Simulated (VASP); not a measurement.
The system is TeAs.

```xyz
2
Lattice="0.0000 2.9677 2.9677 2.9677 0.0000 2.9677 2.9677 2.9677 0.0000" Properties=species:S:1:pos:R:3 pbc="T T T"
Te    2.9677    2.9677    2.9677
As    0.0000    0.0000    0.0000
```

The cell comes from a database or a generator and needn't be the stable form of this composition.

- Program: VASP 6.6.1
- Task: relaxation of cell and atoms
- Functional: LDA
- Potentials or basis: VASP PAW LDA potentials, release 64 (Te, As)
- Cutoff: 600 eV
- k mesh: 8 × 8 × 8
- Occupations: fermi-dirac, width 0.05 eV
- Spin: no spin polarisation

At the start: pressure -3.8 GPa; volume 26.14 Å³/atom.

How do energy, volume and symmetry change on relaxing?

Over 3 steps the energy falls by 18.5 meV/atom and the volume is 24.67 Å³/atom (-5.6 %); space group Fm-3m (No. 225, to 0.05 Å).

The path:
```tsv
step	energy change (eV)	largest force (eV/Å)	pressure (GPa)	volume (Å³)
1	0.0000	0.0000	-3.84	52.27
2	-0.0231	0.0000	2.78	47.67
3	-0.0371	0.0000	-0.01	49.34
```

Final structure:
```
CELL_PARAMETERS angstrom
0.00000 2.91113 2.91113
2.91113 0.00000 2.91113
2.91113 2.91113 0.00000
ATOMIC_POSITIONS crystal
Te 0.50000 0.50000 0.50000
As 0.00000 0.00000 0.00000
```

Run time: the LDA cell relaxation behind this (2 atoms in its input) took 21 s on one MPI rank of Intel Xeon Platinum 8559C (Emerald Rapids). The command was `mpirun -np 1 vasp_std > vasp.out`. The host was shared, so the time is rough.
